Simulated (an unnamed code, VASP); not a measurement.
# Cross-check of MoP between VASP and the unnamed code, part 2 of 2

One calculation is typed for both programs; each brings its own data sets. How far apart do they land? The structure shown comes from an earlier run, which isn't shown and may have moved the atoms alone.

VASP 6.6.1 and the unnamed code.

So far: Set-up; the unnamed code: elastic constants, PBEsol.

## (3) VASP: elastic constants, PBEsol

Level of this step: PBEsol; plane waves and PAW (Mo_sv, P) (VASP).

The same cell, functional, mesh and smearing now go to VASP, with its own data sets.

Lines of VASP's logs that name or quote its potential files are left out.

INCAR

```
SYSTEM = MoP
PREC = Accurate
ENCUT = 500
EDIFF = 1E-08
NELM = 120
ISMEAR = -1
SIGMA = 1
LREAL = .FALSE.
ALGO = Normal
GGA = PS
NBANDS = 15
LASPH = .TRUE.
LORBIT = 11
LWAVE = .FALSE.
LCHARG = .FALSE.
ISIF = 3
IBRION = 6
NFREE = 2
POTIM = 0.015
NSW = 1
GGA_COMPAT = .FALSE.
KPAR = 2
```

POSCAR

```
MoP
1.0
    3.2971659998      0.0000000000      0.0000000000
   -1.6485829999      2.8554295163      0.0000000000
    0.0000000000      0.0000000000      3.2630648761
Mo P
1 1
Direct
    0.0000000000      0.0000000000      0.0000000000
    0.3333333333      0.6666666667      0.5000000000
```

KPOINTS

```
Automatic mesh
0
Gamma
18 18 16
0 0 0
```

Potentials, in the order of the species: Mo_sv and P (PBE family, release 64).

Started as:

```console
$ mpirun -np 2 vasp_std
```

Numbers of over 12 decimals in the logs are rounded to 6 here.

Output:

```text
[banner, memory and clock lines left out]
running    2 mpi-ranks, on    1 nodes
 distrk:  each k-point on    1 cores,    2 groups
 distr:  one band on    1 cores,    1 groups

 POSCAR found type information on POSCAR MoP
 POSCAR found :  2 types and       2 ions
|                                                                             |
|               ----> ADVICE to this user running VASP <----                  |
|                                                                             |
|     You enforced a specific xc type in the INCAR file but a different       |
|     [... a line on the potential file left out ...]
|     I HOPE YOU KNOW WHAT YOU ARE DOING!                                     |
|                                                                             |

 LDA part: xc-table for (Slater+PW92), standard interpolation
 POSCAR, INCAR and KPOINTS ok, starting setup
 FFT: planning ... GRIDC
 FFT: planning ... GRID_SOFT
 FFT: planning ... GRID
 WAVECAR not read
 entering main loop
       N       E                     dE             d eps       ncg     rms          rms(c)
DAV:   1     0.111097544296E+03    0.11110E+03   -0.96647E+03  9990   0.116E+03
DAV:   2    -0.194259147737E+02   -0.13052E+03   -0.12732E+03 12538   0.317E+02
DAV:   3    -0.218722328440E+02   -0.24463E+01   -0.24260E+01 12181   0.415E+01
DAV:   4    -0.218849946340E+02   -0.12762E-01   -0.12746E-01 12090   0.334E+00
DAV:   5    -0.218851099023E+02   -0.11527E-03   -0.11516E-03 12552   0.297E-01    0.194E+01
DAV:   6    -0.209412208805E+02    0.94389E+00   -0.44754E+00 10879   0.172E+01    0.547E+00
DAV:   7    -0.208788135667E+02    0.62407E-01   -0.32031E-01 10326   0.484E+00    0.416E+00
DAV:   8    -0.208643836807E+02    0.14430E-01   -0.35001E-02 12538   0.142E+00    0.322E-01
DAV:   9    -0.208643321351E+02    0.51546E-04   -0.59997E-04 11222   0.228E-01    0.171E-01
DAV:  10    -0.208643157350E+02    0.16400E-04   -0.24657E-04 12076   0.146E-01    0.432E-02
DAV:  11    -0.208643141135E+02    0.16215E-05   -0.30137E-05 11061   0.513E-02    0.206E-02
DAV:  12    -0.208643132495E+02    0.86402E-06   -0.29403E-06 11047   0.142E-02    0.218E-03
DAV:  13    -0.208643131400E+02    0.10949E-06   -0.75572E-08 12006   0.245E-03    0.995E-04
DAV:  14    -0.208643131352E+02    0.47589E-08   -0.33679E-09  6612   0.420E-04
   1 F= -.20864313E+02 E0= -.18744981E+02  d E =-.423866E+01
[... from here on, the cycles between the ionic steps are left out ...]
   2 F= -.20860814E+02 E0= -.18702044E+02  d E =-.431754E+01
   3 F= -.20858794E+02 E0= -.18777929E+02  d E =-.416173E+01
  13 F= -.20861792E+02 E0= -.18742139E+02  d E =-.423931E+01
  14 F= -.20863282E+02 E0= -.18743792E+02  d E =-.423898E+01
  15 F= -.20863282E+02 E0= -.18743793E+02  d E =-.423898E+01
  16 F= -.20863317E+02 E0= -.18744056E+02  d E =-.423852E+01
  17 F= -.20863317E+02 E0= -.18744057E+02  d E =-.423852E+01
  18 F= -.20863284E+02 E0= -.18743795E+02  d E =-.423898E+01
  19 F= -.20863284E+02 E0= -.18743795E+02  d E =-.423898E+01
  20 F= -.20863317E+02 E0= -.18744056E+02  d E =-.423852E+01
 Finite differences progress:
  Degree of freedom:  10/ 10
  Displacement:        1/  2
  Total:              19/ 20
 bond charge predicted
       N       E                     dE             d eps       ncg     rms          rms(c)
DAV:   1    -0.208635586329E+02   -0.24196E-03   -0.28816E-01 16332   0.226E+00    0.215E-01
DAV:   2    -0.208634649904E+02    0.93643E-04   -0.83375E-03 18453   0.609E-01    0.710E-02
DAV:   3    -0.208633163675E+02    0.14862E-03   -0.49093E-04 18147   0.156E-01    0.260E-02
DAV:   4    -0.208633177967E+02   -0.14292E-05   -0.45231E-05 19146   0.513E-02    0.156E-02
DAV:   5    -0.208633167533E+02    0.10434E-05   -0.16292E-06 18670   0.150E-02    0.269E-03
DAV:   6    -0.208633166771E+02    0.76115E-07   -0.31161E-07 19286   0.407E-03    0.126E-03
DAV:   7    -0.208633166785E+02   -0.13201E-08   -0.41439E-08 16332   0.175E-03
  21 F= -.20863317E+02 E0= -.18744058E+02  d E =-.423852E+01
 Finite differences progress:
  Degree of freedom:  10/ 10
  Displacement:        2/  2
  Total:              20/ 20
```

OUTCAR, selected parts (step 3):

```text
ion  position               nearest neighbor table
   1  0.000  0.000  0.000-   2 2.51   2 2.51   2 2.51   2 2.51   2 2.51   2 2.51
   2  0.333  0.667  0.500-   1 2.51   1 2.51   1 2.51   1 2.51   1 2.51   1 2.51

  LATTYP: Found a hexagonal cell.
 ALAT       =     3.2971659998
 C/A-ratio  =     0.9896574441

 Subroutine GETGRP returns: Found 12 space group operations
 (whereof 12 operations were pure point group operations)

The static configuration has the point symmetry D_3h.

 Found    333 irreducible k-points:

   k-points           NKPTS =    333   k-points in BZ     NKDIM =    333   number of bands    NBANDS=     15

   dimension x,y,z NGX =    24 NGY =   24 NGZ =   24
   dimension x,y,z NGXF=    48 NGYF=   48 NGZF=   48

   ENCUT  =  500.0 eV  36.75 Ry    6.06 a.u.   6.01  6.01  5.95*2*pi/ulx,y,z

   NELECT =      19.0000    total number of electrons

 k-points in reciprocal lattice and weights: Automatic mesh
   0.00000000  0.00000000  0.00000000       0.000
   0.05555556  0.00000000  0.00000000       0.001
   0.11111111  0.00000000  0.00000000       0.001
   0.16666667  0.00000000  0.00000000       0.001
   0.22222222  0.00000000  0.00000000       0.001
   0.27777778  0.00000000  0.00000000       0.001
   0.33333333  0.00000000  0.00000000       0.001
   0.38888889  0.00000000  0.00000000       0.001
   0.44444444  0.00000000  0.00000000       0.001
[...]
0.33333333  0.27777778  0.50000000       0.002
   0.33333333  0.33333333  0.50000000       0.000

 average (electrostatic) potential at core
       1 -70.6601       2 -78.0833

 E-fermi :  10.8015

 k-point     1 :       0.0000    0.0000    0.0000
  band No.  band energies     occupation
    ...
      7       7.7782      1.90724
      8       7.7782      1.90724
      9      10.0928      1.34023
     10      11.1733      0.81624
     11      11.1733      0.81624
     12      14.7114      0.03930
     13      14.7114      0.03930
     14      16.0165      0.01081
     15      19.3108      0.00040

 k-point     2 :       0.0556    0.0000    0.0000
  band No.  band energies     occupation
    ...
      7       7.7216      1.91211
      8       7.8227      1.90322
      9       9.7795      1.47073
     10      11.1522      0.82641
     11      11.5291      0.65147
     12      14.4512      0.05068
     13      14.6042      0.04365
     14      16.2508      0.00856
     15      19.0428      0.00053

 k-point     3 :       0.1111    0.0000    0.0000
  band No.  band energies     occupation
    ...
      6       6.8782      1.96122
      7       7.6599      1.91715
      8       7.9533      1.89045
      9       9.2522      1.64964
     10      11.0926      0.85550
     11      12.1782      0.40309
     12      13.8715      0.08872
     13      14.3269      0.05719
     14      16.7858      0.00502
     15      18.8585      0.00063

  Total        0.0599011      0.0599011      0.0730168      0.0000000      0.0000000      0.0000000
  in kB        3.1239751      3.1239751      3.8079878      0.0000000      0.0000000      0.0000000
  external PRESSURE =       3.3519793 kB  Pullay stress =       0.0000000 kB

  energy-cutoff  :      500.00
  volume of cell :       30.72
      direct lattice vectors                 reciprocal lattice vectors
     3.297166000  0.000000000  0.000000000     0.303290765  0.175105005  0.000000000
    -1.648583000  2.855429516  0.000000000     0.000000000  0.350210010  0.000000000
     0.000000000  0.000000000  3.263064876     0.000000000  0.000000000  0.306460349

 POSITION                                       TOTAL-FORCE (eV/Angst)
 -----------------------------------------------------------------------------------
      0.00000      0.00000      0.00000        -0.000000     -0.000000     -0.132882
     -0.00000      1.90362      1.61653         0.000000      0.000000      0.132882
 -----------------------------------------------------------------------------------
    total drift:                               -0.000000      0.000000      0.000048

  FREE ENERGIE OF THE ION-ELECTRON SYSTEM (eV)
  ---------------------------------------------------
  free  energy   TOTEN  =       -20.8633166785 eV

  energy  without entropy=      -16.6247988128  energy(sigma->0) =      -18.74405775

  SYMMETRIZED ELASTIC MODULI (kBar)
 Direction    XX          YY          ZZ          XY          YZ          ZX
 --------------------------------------------------------------------------------
 XX        2093.3054    767.3830   1413.7976      0.0000      0.0000      0.0000
 YY         767.3830   2093.3054   1413.7976      0.0000     -0.0000      0.0000
 ZZ        1413.7976   1413.7976   2705.3673      0.0000     -0.0000     -0.0000
 XY           0.0000      0.0000      0.0000    662.9612      0.0000      0.0000
 YZ           0.0000      0.0000     -0.0000      0.0000   1174.9252      0.0000
 ZX           0.0000      0.0000     -0.0000      0.0000      0.0000   1174.9251
 --------------------------------------------------------------------------------

 Eigenvectors and eigenvalues of the dynamical matrix
 ----------------------------------------------------

   1 f  =    9.793303 THz    61.533140 2PiTHz  326.669437 cm-1    40.501830 meV
             X         Y         Z           dx          dy          dz
      0.000000  0.000000  0.000000     0.494247    0.000000   -0.000000
     -0.000000  1.903620  1.631532    -0.869321   -0.000000    0.000000

   2 f  =    9.793303 THz    61.533140 2PiTHz  326.669437 cm-1    40.501830 meV
             X         Y         Z           dx          dy          dz
      0.000000  0.000000  0.000000     0.000000    0.494247    0.000000
     -0.000000  1.903620  1.631532     0.000000   -0.869321    0.000000

   3 f  =    9.616944 THz    60.425041 2PiTHz  320.786720 cm-1    39.772466 meV
             X         Y         Z           dx          dy          dz
      0.000000  0.000000  0.000000    -0.000000    0.000000   -0.494004
     -0.000000  1.903620  1.631532     0.000000    0.000000    0.869459

   4 f/i=    0.000165 THz     0.001035 2PiTHz    0.005495 cm-1     0.000681 meV
             X         Y         Z           dx          dy          dz
      0.000000  0.000000  0.000000     0.000000   -0.000000    0.869459
     -0.000000  1.903620  1.631532    -0.000000    0.000000    0.494004

   5 f/i=    0.002566 THz     0.016123 2PiTHz    0.085593 cm-1     0.010612 meV
             X         Y         Z           dx          dy          dz
      0.000000  0.000000  0.000000     0.869321   -0.000000    0.000000
     -0.000000  1.903620  1.631532     0.494247    0.000000    0.000000

   6 f/i=    0.002566 THz     0.016123 2PiTHz    0.085593 cm-1     0.010612 meV
             X         Y         Z           dx          dy          dz
      0.000000  0.000000  0.000000    -0.000000   -0.869321   -0.000000
     -0.000000  1.903620  1.631532    -0.000000   -0.494247    0.000000

 ELASTIC MODULI CONTR FROM IONIC RELAXATION (kBar)
 Direction    XX          YY          ZZ          XY          YZ          ZX
 --------------------------------------------------------------------------------
 XX        -206.1243    206.1243      0.0000      0.0000      0.0000      0.0000
 YY         206.1243   -206.1243      0.0000     -0.0000      0.0000      0.0000
 ZZ           0.0000      0.0000      0.0000      0.0000      0.0000      0.0000
 XY           0.0000     -0.0000      0.0000   -206.1243      0.0000      0.0000
 YZ           0.0000      0.0000      0.0000      0.0000      0.0000      0.0000
 ZX           0.0000      0.0000      0.0000      0.0000      0.0000      0.0000
 --------------------------------------------------------------------------------

 TOTAL ELASTIC MODULI (kBar)
 Direction    XX          YY          ZZ          XY          YZ          ZX
 --------------------------------------------------------------------------------
 XX        1887.1811    973.5072   1413.7976      0.0000      0.0000      0.0000
 YY         973.5072   1887.1811   1413.7976     -0.0000     -0.0000      0.0000
 ZZ        1413.7976   1413.7976   2705.3673      0.0000     -0.0000     -0.0000
 XY           0.0000     -0.0000      0.0000    456.8369      0.0000      0.0000
 YZ           0.0000      0.0000     -0.0000      0.0000   1174.9252      0.0000
 ZX           0.0000      0.0000     -0.0000      0.0000      0.0000   1174.9251
 --------------------------------------------------------------------------------

 total charge
# of ion       s       p       d       tot
------------------------------------------
    1        2.266   6.165   4.030  12.462
    2        1.022   1.469   0.000   2.492
--------------------------------------------------
tot          3.288   7.635   4.030  14.953

[... 3 further parts left out ...]
```

CONTCAR:

```
MoP
   1.00000000000000
     3.2971659997999998    0.0000000000000000    0.0000000000000000
    -1.6485829998999999    2.8554295163000001    0.0000000000000000
     0.0000000000000000    0.0000000000000000    3.2630648761000001
  Mo              P
     1     1
Direct
     0.0000000000000000    0.0000000000000000    0.0000000000000000
     0.3333333332999970    0.6666666667000029    0.4954030947683983
```

This run has no spin polarisation. Its electron count is odd, so without a moment it is a metal by construction.

Levels, forces or a CONTCAR printed for this step are those of its last displaced cell, not of the structure at rest.

## (4) Differences

Known differences besides the potentials themselves: the cutoff is 420 eV in the unnamed code and 500 eV in VASP; the unnamed code makes its cores anew for this functional, VASP keeps those of its PBE data sets; VASP takes each elastic constant from one size of strain, the unnamed code from those that its log lists. Total energies have different zeros and are not compared.

The two programs side by side:

```
 quantity  unnamed  VASP  difference
C11 (GPa)   188.3  188.7     -0.22 %
C22 (GPa)   188.3  188.7     -0.22 %
C33 (GPa)   270.1  270.5     -0.18 %
C12 (GPa)    96.7   97.3     -0.68 %
C13 (GPa)   140.9  141.4     -0.33 %
C23 (GPa)   140.9  141.4     -0.33 %
C44 (GPa)   117.2  117.5     -0.22 %
C55 (GPa)   117.2  117.5     -0.22 %
C66 (GPa)    45.8   45.7     +0.27 %
```

## (5) What came out

| Property | Result |
| --- | --- |
| difference in C12 (elastic constants, PBEsol) | -0.68 % |

**Reading.** The difference in C12 is -0.68 % (elastic constants, PBEsol), within the 5 % picked in this series as the mark of a large difference. How closely two codes agree says nothing of how well the functional describes the real material.

[Lines on the potential files, build, host, timing and source positions are cut from VASP's logs without a mark.]

[Logs are printed without paths, hosts, clocks, repeated set-up lines and the standing remarks that a program may print on its own settings, such as how far it seeks lower states.]

[Hosts, paths, dates, database ids (printed as entryN), source tags and the programs' standing remarks are cut or masked in the printed files.]

[VASP runs that did not converge can be left out without a line of their own.]
